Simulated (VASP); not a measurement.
## CdSe under strain

How do the gap and the pressure of CdSe answer to a change of volume or shape? All runs use LDA. Left out of this account: 1 further run (self-consistent run: a reference on another mesh). The start is a computed cell from the Materials Project.

Calculated with VASP 6.6.1; LDA; plane waves and PAW (Cd, Se).

## 1. The starting structure

The structure is cubic, space group F-43m (No. 216). The conventional cell has a = 6.141 Å, b = 6.141 Å, c = 6.141 Å, α = 90.00°, β = 90.00°, γ = 90.00°. Nearest to Cd lie 4 Se at 2.66 Å. Se has 4 Cd at 2.66 Å nearest. Farther neighbours and most contacts between anions are not listed.

## 2. Bands, cell as listed

Levels along the symmetry lines show where the bands peak and cross; KPOINTS_OPT computes them in the converged potential. LDA, the lowest rung, knows the local density alone.

Input file INCAR:

```
SYSTEM = CdSe
PREC = Accurate
ENCUT = 400
EDIFF = 1E-06
NELM = 100
ISMEAR = -1
SIGMA = 0.05
LREAL = .FALSE.
ALGO = Normal
GGA = CA
NBANDS = 21
LORBIT = 11
LWAVE = .FALSE.
LCHARG = .FALSE.
KPAR = 2
```

Input file POSCAR:

```
CdSe
1.0
    0.0000000000      3.0702711986      3.0702711986
    3.0702711986      0.0000000000      3.0702711986
    3.0702711986      3.0702711986      0.0000000000
Cd Se
1 1
Direct
    0.0000000000      0.0000000000      0.0000000000
    0.7500000000      0.7500000000      0.7500000000
```

Input file KPOINTS:

```
Automatic mesh
0
Gamma
7 7 7
0 0 0
```

Input file KPOINTS_OPT:

```
Line mode
16
Line-mode
Reciprocal
  0.00000000   0.00000000   0.00000000 GAMMA
  0.50000000   0.00000000   0.50000000 X

  0.50000000   0.00000000   0.50000000 X
  0.50000000   0.25000000   0.75000000 W

  0.50000000   0.25000000   0.75000000 W
  0.37500000   0.37500000   0.75000000 K

  0.37500000   0.37500000   0.75000000 K
  0.00000000   0.00000000   0.00000000 GAMMA

  0.00000000   0.00000000   0.00000000 GAMMA
  0.50000000   0.50000000   0.50000000 L

  0.50000000   0.50000000   0.50000000 L
  0.62500000   0.25000000   0.62500000 U

  0.62500000   0.25000000   0.62500000 U
  0.50000000   0.25000000   0.75000000 W

  0.50000000   0.25000000   0.75000000 W
  0.50000000   0.50000000   0.50000000 L

  0.50000000   0.50000000   0.50000000 L
  0.37500000   0.37500000   0.75000000 K

  0.62500000   0.25000000   0.62500000 U
  0.50000000   0.00000000   0.50000000 X
```

Potentials, in the order of the species: Cd and Se (LDA family, release 64).

On the command line:

```sh
$ mpirun -np 2 vasp_std
```

Output:

```text
[banner, memory and clock lines left out]
running    2 mpi-ranks, on    1 nodes
 distrk:  each k-point on    1 cores,    2 groups
 distr:  one band on    1 cores,    1 groups

 POSCAR found type information on POSCAR CdSe
 POSCAR found :  2 types and       2 ions
 LDA part: xc-table for (Slater(with rela. corr.)+CA(PZ))
 , standard interpolation
 POSCAR, INCAR and KPOINTS ok, starting setup
 FFT: planning ... GRIDC
 FFT: planning ... GRID_SOFT
 FFT: planning ... GRID
 WAVECAR not read
 entering main loop
       N       E                     dE             d eps       ncg     rms          rms(c)
DAV:   1     0.932535696441E+02    0.93254E+02   -0.74686E+03   904   0.621E+02
DAV:   2    -0.329685676265E+01   -0.96550E+02   -0.90871E+02   970   0.186E+02
DAV:   3    -0.708893810604E+01   -0.37921E+01   -0.37727E+01   995   0.378E+01
DAV:   4    -0.710421416526E+01   -0.15276E-01   -0.15275E-01   946   0.240E+00
DAV:   5    -0.710429304340E+01   -0.78878E-04   -0.78878E-04  1005   0.155E-01    0.587E+00
DAV:   6    -0.675840223990E+01    0.34589E+00   -0.34038E-01  1060   0.673E+00    0.471E+00
DAV:   7    -0.673164453806E+01    0.26758E-01   -0.96170E-02   995   0.175E+00    0.201E+00
DAV:   8    -0.672815556505E+01    0.34890E-02   -0.10154E-02   920   0.952E-01    0.216E-01
DAV:   9    -0.672786007680E+01    0.29549E-03   -0.97833E-04   975   0.338E-01    0.527E-02
DAV:  10    -0.672784953446E+01    0.10542E-04   -0.89807E-05   955   0.108E-01    0.391E-02
DAV:  11    -0.672785510701E+01   -0.55725E-05   -0.16713E-05   968   0.258E-02    0.163E-02
DAV:  12    -0.672785483307E+01    0.27394E-06   -0.52049E-07   634   0.805E-03
   1 F= -.67278548E+01 E0= -.67277387E+01  d E =-.232282E-03
 Start KPOINTS_OPT (optional k-point list driver)
k-point batch [1-20\160]
       N       E                     dE             ncg
DAV:   1     0.386906442388E+02   -0.65593E+04      888
DAV:   2    -0.191856372979E+04   -0.19573E+04      971
DAV:   3    -0.199537514364E+04   -0.76811E+02     1013
DAV:   4    -0.199567941964E+04   -0.30428E+00      956
DAV:   5    -0.199568100374E+04   -0.15841E-02     1025
DAV:   6    -0.199568101872E+04   -0.14985E-04      967
DAV:   7    -0.199568101888E+04   -0.15366E-06      831
[...]
k-point batch [141-160\160]
       N       E                     dE             ncg
DAV:   1    -0.121131614458E+03   -0.10921E+05      888
DAV:   2    -0.200902930273E+04   -0.18879E+04      943
DAV:   3    -0.208214340724E+04   -0.73114E+02     1065
DAV:   4    -0.208244153077E+04   -0.29812E+00      945
DAV:   5    -0.208244315494E+04   -0.16242E-02      990
DAV:   6    -0.208244317152E+04   -0.16574E-04      955
DAV:   7    -0.208244317170E+04   -0.18499E-06      853
```

The job ended after 39 s (2 MPI ranks of AMD EPYC 7R43, shared host; peak memory 0.26 GiB; 76 s of CPU time).

The logs omit lines about the potential files and the build; timing stands in the text.

Parts of OUTCAR (step 2):

```text
ion  position               nearest neighbor table
   1  0.000  0.000  0.000-   2 2.66   2 2.66   2 2.66   2 2.66
   2  0.750  0.750  0.750-   1 2.66   1 2.66   1 2.66   1 2.66

  LATTYP: Found a face centered cubic cell.
 ALAT       =     6.1405423972

 Subroutine GETGRP returns: Found 24 space group operations
 (whereof 24 operations were pure point group operations)

The static configuration has the point symmetry T_d .

 Found     20 irreducible k-points:

   k-points           NKPTS =     20   k-points in BZ     NKDIM =     20   number of bands    NBANDS=     21

   dimension x,y,z NGX =    28 NGY =   28 NGZ =   28
   dimension x,y,z NGXF=    56 NGYF=   56 NGZF=   56

   ENCUT  =  400.0 eV  29.40 Ry    5.42 a.u.   7.08  7.08  7.08*2*pi/ulx,y,z

   NELECT =      18.0000    total number of electrons

 k-points in reciprocal lattice and weights: Automatic mesh
   0.00000000  0.00000000  0.00000000       0.003
   0.14285714  0.00000000  0.00000000       0.023
   0.28571429  0.00000000  0.00000000       0.023
   0.42857143  0.00000000  0.00000000       0.023
   0.14285714  0.14285714  0.00000000       0.017
   0.28571429  0.14285714  0.00000000       0.070
   0.42857143  0.14285714  0.00000000       0.070
  -0.42857143  0.14285714  0.00000000       0.070
  -0.28571429  0.14285714  0.00000000       0.070
[...]
-0.42857143  0.42857143  0.14285714       0.070
  -0.28571429  0.42857143  0.14285714       0.070

 average (electrostatic) potential at core
       1 -40.9031       2 -62.8996

 E-fermi :   0.7705

 k-point     1 :       0.0000    0.0000    0.0000
  band No.  band energies     occupation
    ...
      5      -6.9208      2.00000
      6      -6.9208      2.00000
      7       0.5836      1.95352
      8       0.5836      1.95352
      9       0.5836      1.95352
     10       0.8862      0.17986
     11       6.3753      0.00000
     12       6.3753      0.00000
     13       6.3753      0.00000
     14       9.9592      0.00000
    ...

 k-point     2 :       0.1429    0.0000    0.0000
  band No.  band energies     occupation
    ...
      5      -6.9214      2.00000
      6      -6.9214      2.00000
      7      -0.8947      2.00000
      8       0.4290      1.99784
      9       0.4290      1.99784
     10       2.0963      0.00000
     11       6.1127      0.00000
     12       6.6222      0.00000
     13       6.6222      0.00000
     14      10.6919      0.00000
    ...

 k-point     3 :       0.2857    0.0000    0.0000
  band No.  band energies     occupation
    ...
      5      -6.9166      2.00000
      6      -6.9166      2.00000
      7      -2.4619      2.00000
      8       0.1167      2.00000
      9       0.1167      2.00000
     10       2.7117      0.00000
     11       6.5396      0.00000
     12       6.9246      0.00000
     13       6.9246      0.00000
     14      10.2545      0.00000
    ...

  Total       -1.1790991     -1.1790991     -1.1790991      0.0000000      0.0000000      0.0000000
  in kB      -32.6362835    -32.6362835    -32.6362835      0.0000000      0.0000000      0.0000000
  external PRESSURE =     -32.6362835 kB  Pullay stress =       0.0000000 kB

  energy-cutoff  :      400.00
  volume of cell :       57.88
      direct lattice vectors                 reciprocal lattice vectors
     0.000000000  3.070271199  3.070271199    -0.162852063  0.162852063  0.162852063
     3.070271199  0.000000000  3.070271199     0.162852063 -0.162852063  0.162852063
     3.070271199  3.070271199  0.000000000     0.162852063  0.162852063 -0.162852063

 POSITION                                       TOTAL-FORCE (eV/Angst)
 -----------------------------------------------------------------------------------
      0.00000      0.00000      0.00000         0.000000      0.000000      0.000000
      4.60541      4.60541      4.60541        -0.000000     -0.000000     -0.000000
 -----------------------------------------------------------------------------------
    total drift:                                0.000000      0.000000      0.000000

  FREE ENERGIE OF THE ION-ELECTRON SYSTEM (eV)
  ---------------------------------------------------
  free  energy   TOTEN  =        -6.7278548331 eV

  energy  without entropy=       -6.7276225506  energy(sigma->0) =       -6.72773869

 total charge
# of ion       s       p       d       tot
------------------------------------------
    1        0.455   0.303   9.539  10.297
    2        1.451   2.360   0.021   3.832
--------------------------------------------------
tot          1.906   2.663   9.559  14.129

[... 3 further parts left out ...]
```

Spin-orbit coupling is off here; it would split degenerate levels, and it lifts a valence top of Se p states by about 0.1 eV. At this level the cell is under a tension of 3.3 GPa, so at these settings it is away from equilibrium.

Numbers from this step:

- SCF cycles: 12
- electrons: 18
- bands: 21
- irreducible k-points: 20
- symmetry operations: 24
- free energy (TOTEN): -6.728 eV
- energy at zero smearing: -6.728 eV
- Fermi energy: 0.7705 eV
- pressure: -3.264 GPa
- metallic: no
- least gap on mesh and path: 0.3025 eV
- least direct gap on mesh and path: 0.3026 eV
- valence top at k: 0, 0, 0
- conduction bottom at k: 0, 0, 0
- least direct gap at k: 0, 0, 0

Electronic bands along the path, in eV, zero at the valence-band top; v1 is the highest filled band, c1 the lowest empty one:

```
          point     v4     v3     v2     v1    c1    c2    c3    c4
              Γ  -7.50   0.00   0.00   0.00  0.30  5.79  5.79  5.79
0.53 of the way  -7.47  -2.75  -1.09  -1.09  3.17  3.95  7.62  7.63
              X  -7.17  -4.04  -1.79  -1.79  2.98  3.58  8.74  9.85
0.47 of the way  -7.12  -4.00  -1.97  -1.96  3.62  4.05  8.21  8.27
              W  -7.06  -3.94  -2.18  -2.15  4.80  5.05  6.23  7.41
0.47 of the way  -7.08  -3.95  -2.37  -1.78  4.15  4.97  6.92  7.76
              K  -7.09  -3.97  -2.46  -1.47  3.53  4.95  7.98  8.37
0.47 of the way  -7.45  -3.10  -1.50  -0.47  3.06  5.55  6.10  6.59
              Γ  -7.50   0.00   0.00   0.00  0.30  5.79  5.79  5.79
0.53 of the way  -7.50  -2.85  -0.43  -0.43  2.09  5.83  6.32  6.32
              L  -7.23  -4.32  -0.72  -0.72  2.16  6.30  6.30  7.11
0.53 of the way  -7.16  -4.11  -1.88  -1.05  3.38  5.40  7.14  7.14
              U  -7.09  -3.97  -2.46  -1.47  3.53  4.95  7.98  8.37
0.53 of the way  -7.08  -3.95  -2.37  -1.78  4.15  4.97  6.92  7.76
              W  -7.06  -3.94  -2.18  -2.15  4.80  5.05  6.23  7.41
0.47 of the way  -7.14  -4.06  -2.03  -1.24  3.75  5.26  6.56  7.91
              L  -7.23  -4.32  -0.72  -0.72  2.16  6.30  6.30  7.11
0.53 of the way  -7.16  -4.11  -1.88  -1.05  3.38  5.40  7.14  7.14
              K  -7.09  -3.97  -2.46  -1.47  3.53  4.95  7.98  8.37
      jump to U  -7.09  -3.97  -2.46  -1.47  3.53  4.95  7.98  8.37
0.47 of the way  -7.14  -4.01  -2.10  -1.69  3.27  4.00  8.42  9.24
              X  -7.17  -4.04  -1.79  -1.79  2.98  3.58  8.74  9.85
```

Of the projections kept (Cd, Se), the largest for each band there; the rest of the weight can lie on other orbitals:

```
point       v4       v3       v2       v1       c1       c2       c3       c4
    Γ  Cd 1.00  Se 0.82  Se 0.82  Se 0.82  Cd 0.60  Cd 0.75  Cd 0.75  Cd 0.75
    X  Cd 0.94  Cd 0.53  Se 0.81  Se 0.81  Cd 0.67  Cd 0.63  Se 0.83  Se 0.51
    W  Cd 0.94  Cd 0.50  Se 0.74  Se 0.80  Se 0.54  Se 0.68  Cd 0.68  Se 0.57
    K  Cd 0.94  Se 0.51  Se 0.76  Se 0.80  Cd 0.64  Se 0.59  Se 0.78  Cd 0.63
    Γ  Cd 1.00  Se 0.82  Se 0.82  Se 0.82  Cd 0.60  Cd 0.75  Cd 0.75  Cd 0.75
    L  Cd 0.96  Se 0.58  Se 0.81  Se 0.81  Cd 0.66  Cd 0.66  Cd 0.66  Se 0.81
```

The gap is 0.30 eV, direct at Γ.

## 3. Bands, volume times 1.04

The cell is expanded evenly, with fractional positions held.

INCAR is that of step 2.

Input file POSCAR:

```
CdSe
1.0
    0.0000000000      3.1106741371      3.1106741371
    3.1106741371      0.0000000000      3.1106741371
    3.1106741371      3.1106741371      0.0000000000
Cd Se
1 1
Direct
    0.0000000000      0.0000000000      0.0000000000
    0.7500000000      0.7500000000      0.7500000000
```

KPOINTS is that of step 2.

KPOINTS_OPT is that of step 2.

On the command line:

```sh
$ mpirun -np 2 vasp_std
```

Output:

```text
[... set-up lines as in an earlier step ...]
 entering main loop
       N       E                     dE             d eps       ncg     rms          rms(c)
DAV:   1     0.970663594210E+02    0.97066E+02   -0.71417E+03   864   0.612E+02
DAV:   2    -0.295290645475E+01   -0.10002E+03   -0.94225E+02   978   0.189E+02
DAV:   3    -0.703876481548E+01   -0.40859E+01   -0.40644E+01  1010   0.393E+01
DAV:   4    -0.705603486885E+01   -0.17270E-01   -0.17269E-01   950   0.254E+00
DAV:   5    -0.705612883814E+01   -0.93969E-04   -0.93969E-04   993   0.168E-01    0.540E+00
DAV:   6    -0.670462983418E+01    0.35150E+00   -0.34646E-01  1055   0.655E+00    0.440E+00
DAV:   7    -0.667866964705E+01    0.25960E-01   -0.91356E-02  1005   0.170E+00    0.191E+00
DAV:   8    -0.667483764364E+01    0.38320E-02   -0.92668E-03   925   0.890E-01    0.208E-01
DAV:   9    -0.667453873923E+01    0.29890E-03   -0.91679E-04   965   0.314E-01    0.580E-02
DAV:  10    -0.667452984728E+01    0.88919E-05   -0.88285E-05   965   0.104E-01    0.407E-02
DAV:  11    -0.667453601776E+01   -0.61705E-05   -0.16245E-05   945   0.245E-02    0.179E-02
DAV:  12    -0.667453571017E+01    0.30759E-06   -0.49945E-07   664   0.731E-03
   1 F= -.66745357E+01 E0= -.66743277E+01  d E =-.415996E-03
 Start KPOINTS_OPT (optional k-point list driver)
k-point batch [1-20\160]
       N       E                     dE             ncg
DAV:   1     0.350054169053E+02   -0.62591E+04      856
DAV:   2    -0.198717174585E+04   -0.20222E+04      958
DAV:   3    -0.206839869202E+04   -0.81227E+02     1023
DAV:   4    -0.206874040721E+04   -0.34172E+00      945
DAV:   5    -0.206874224512E+04   -0.18379E-02     1040
DAV:   6    -0.206874226325E+04   -0.18133E-04      958
DAV:   7    -0.206874226346E+04   -0.20593E-06      832
[...]
k-point batch [141-160\160]
       N       E                     dE             ncg
DAV:   1    -0.731785545563E+02   -0.10369E+05      880
DAV:   2    -0.206964663907E+04   -0.19965E+04      951
DAV:   3    -0.215073236559E+04   -0.81086E+02     1026
DAV:   4    -0.215109273797E+04   -0.36037E+00      925
DAV:   5    -0.215109471190E+04   -0.19739E-02      990
DAV:   6    -0.215109473262E+04   -0.20729E-04      945
DAV:   7    -0.215109473287E+04   -0.24424E-06      830
```

The job ended after 48 s (2 MPI ranks; peak memory 0.27 GiB).

OUTCAR, selected parts (step 3):

```text
  LATTYP: Found a face centered cubic cell.
 ALAT       =     6.2213482742

The static configuration has the point symmetry T_d .

 Found     20 irreducible k-points:

   dimension x,y,z NGX =    30 NGY =   30 NGZ =   30
   dimension x,y,z NGXF=    60 NGYF=   60 NGZF=   60

   ENCUT  =  400.0 eV  29.40 Ry    5.42 a.u.   7.17  7.17  7.17*2*pi/ulx,y,z

   NELECT =      18.0000    total number of electrons

 E-fermi :   0.4344

 k-point     1 :       0.0000    0.0000    0.0000
  band No.  band energies     occupation
    ...
      5      -7.1423      2.00000
      6      -7.1423      2.00000
      7       0.2830      1.90761
      8       0.2830      1.90761
      9       0.2830      1.90761
     10       0.5065      0.38269
     11       6.0659      0.00000
     12       6.0659      0.00000
     13       6.0659      0.00000
     14       9.4966      0.00000
    ...

 k-point     2 :       0.1429    0.0000    0.0000
  band No.  band energies     occupation
    ...
      5      -7.1436      2.00000
      6      -7.1436      2.00000
      7      -1.1634      2.00000
      8       0.1401      1.99446
      9       0.1401      1.99446
     10       1.7164      0.00000
     11       5.7861      0.00000
     12       6.3000      0.00000
     13       6.3000      0.00000
     14      10.3322      0.00000
    ...

  Total       -1.8027113     -1.8027113     -1.8027113      0.0000000      0.0000000      0.0000000
  in kB      -47.9781184    -47.9781184    -47.9781184      0.0000000      0.0000000      0.0000000
  external PRESSURE =     -47.9781184 kB  Pullay stress =       0.0000000 kB

  energy-cutoff  :      400.00
  volume of cell :       60.20
      direct lattice vectors                 reciprocal lattice vectors
     0.000000000  3.110674137  3.110674137    -0.160736862  0.160736862  0.160736862
     3.110674137  0.000000000  3.110674137     0.160736862 -0.160736862  0.160736862
     3.110674137  3.110674137  0.000000000     0.160736862  0.160736862 -0.160736862

 POSITION                                       TOTAL-FORCE (eV/Angst)
 -----------------------------------------------------------------------------------
      0.00000      0.00000      0.00000        -0.000000     -0.000000     -0.000000
      4.66601      4.66601      4.66601         0.000000      0.000000      0.000000
 -----------------------------------------------------------------------------------
    total drift:                                0.000000      0.000000      0.000000

  FREE ENERGIE OF THE ION-ELECTRON SYSTEM (eV)
  ---------------------------------------------------
  free  energy   TOTEN  =        -6.6745357102 eV

  energy  without entropy=       -6.6741197145  energy(sigma->0) =       -6.67432771

 total charge
# of ion       s       p       d       tot
------------------------------------------
    1        0.450   0.283   9.538  10.270
    2        1.453   2.340   0.018   3.812
--------------------------------------------------
tot          1.903   2.623   9.556  14.082

[... 3 parts as in an earlier step ...]

[... 6 further parts left out ...]
```

This step gave:

- free energy (TOTEN): -6.675 eV
- energy at zero smearing: -6.674 eV
- Fermi energy: 0.4344 eV
- pressure: -4.798 GPa
- least gap on mesh and path: 0.2233 eV
- least direct gap on mesh and path: 0.2234 eV

Electronic bands along the path, in eV, zero at the valence-band top; v1 is the highest filled band, c1 the lowest empty one:

```
          point     v4     v3     v2     v1    c1    c2    c3    c4
              Γ  -7.43   0.00   0.00   0.00  0.22  5.78  5.78  5.78
0.53 of the way  -7.40  -2.67  -1.01  -1.01  3.08  3.96  7.53  7.53
              X  -7.13  -3.87  -1.67  -1.67  3.05  3.53  8.57  9.62
0.47 of the way  -7.08  -3.82  -1.84  -1.82  3.66  3.96  8.10  8.13
              W  -7.03  -3.76  -2.04  -1.99  4.62  5.05  6.14  7.40
0.53 of the way  -7.05  -3.78  -2.23  -1.60  3.97  4.88  6.97  7.78
              K  -7.06  -3.79  -2.29  -1.36  3.52  4.86  7.87  8.22
0.53 of the way  -7.40  -2.69  -1.14  -0.33  2.66  5.36  6.24  6.39
              Γ  -7.43   0.00   0.00   0.00  0.22  5.78  5.78  5.78
0.47 of the way  -7.43  -2.41  -0.33  -0.33  1.93  5.60  6.24  6.24
              L  -7.18  -4.10  -0.67  -0.67  2.10  6.29  6.29  6.99
0.47 of the way  -7.13  -3.95  -1.59  -0.92  3.13  5.48  6.92  7.02
              U  -7.06  -3.79  -2.29  -1.36  3.52  4.86  7.87  8.22
0.53 of the way  -7.04  -3.78  -2.21  -1.65  4.09  4.89  6.82  7.71
              W  -7.03  -3.76  -2.04  -1.99  4.62  5.05  6.14  7.40
0.47 of the way  -7.10  -3.86  -1.90  -1.16  3.64  5.27  6.46  7.80
              L  -7.18  -4.10  -0.67  -0.67  2.10  6.29  6.29  6.99
0.47 of the way  -7.13  -3.95  -1.59  -0.92  3.13  5.48  6.92  7.02
              K  -7.06  -3.79  -2.29  -1.36  3.52  4.86  7.87  8.22
      jump to U  -7.06  -3.79  -2.29  -1.36  3.52  4.86  7.87  8.22
0.53 of the way  -7.10  -3.84  -1.90  -1.60  3.27  3.84  8.33  9.14
              X  -7.13  -3.87  -1.67  -1.67  3.05  3.53  8.57  9.62
```

Of the projections kept (Cd, Se), the largest for each band there; the rest of the weight can lie on other orbitals:

```
point       v4       v3       v2       v1       c1       c2       c3       c4
    Γ  Cd 1.00  Se 0.83  Se 0.83  Se 0.83  Cd 0.61  Cd 0.76  Cd 0.76  Cd 0.76
    X  Cd 0.95  Cd 0.52  Se 0.82  Se 0.82  Cd 0.68  Cd 0.62  Se 0.83  Se 0.51
    W  Cd 0.94  Cd 0.50  Se 0.76  Se 0.81  Se 0.54  Se 0.68  Cd 0.68  Se 0.58
    K  Cd 0.95  Se 0.51  Se 0.78  Se 0.81  Cd 0.63  Se 0.59  Se 0.76  Cd 0.63
    Γ  Cd 1.00  Se 0.83  Se 0.83  Se 0.83  Cd 0.61  Cd 0.76  Cd 0.76  Cd 0.76
    L  Cd 0.96  Se 0.58  Se 0.82  Se 0.82  Cd 0.66  Cd 0.67  Cd 0.67  Se 0.81
```

The gap is 0.22 eV, direct at Γ. That is -0.08 eV from the cell as listed. The pressure is -4.80 GPa.

[end of part 1 of 4]

[Lines on the potential files, build, host, timing and source positions are cut from VASP's logs without a mark.]

[Logs are printed without paths, hosts, clocks, repeated set-up lines and the standing remarks that a program may print on its own settings, such as how far it seeks lower states.]

[Hosts, paths, dates, database ids (printed as entryN), source tags and the programs' standing remarks are cut or masked in the printed files.]

[A measured line is paired with the nearest computed mode of its activity, which favours agreement.]

[In band tables of VASP the shares of atoms and orbitals are scaled to a sum of 1 inside the atoms' spheres.]
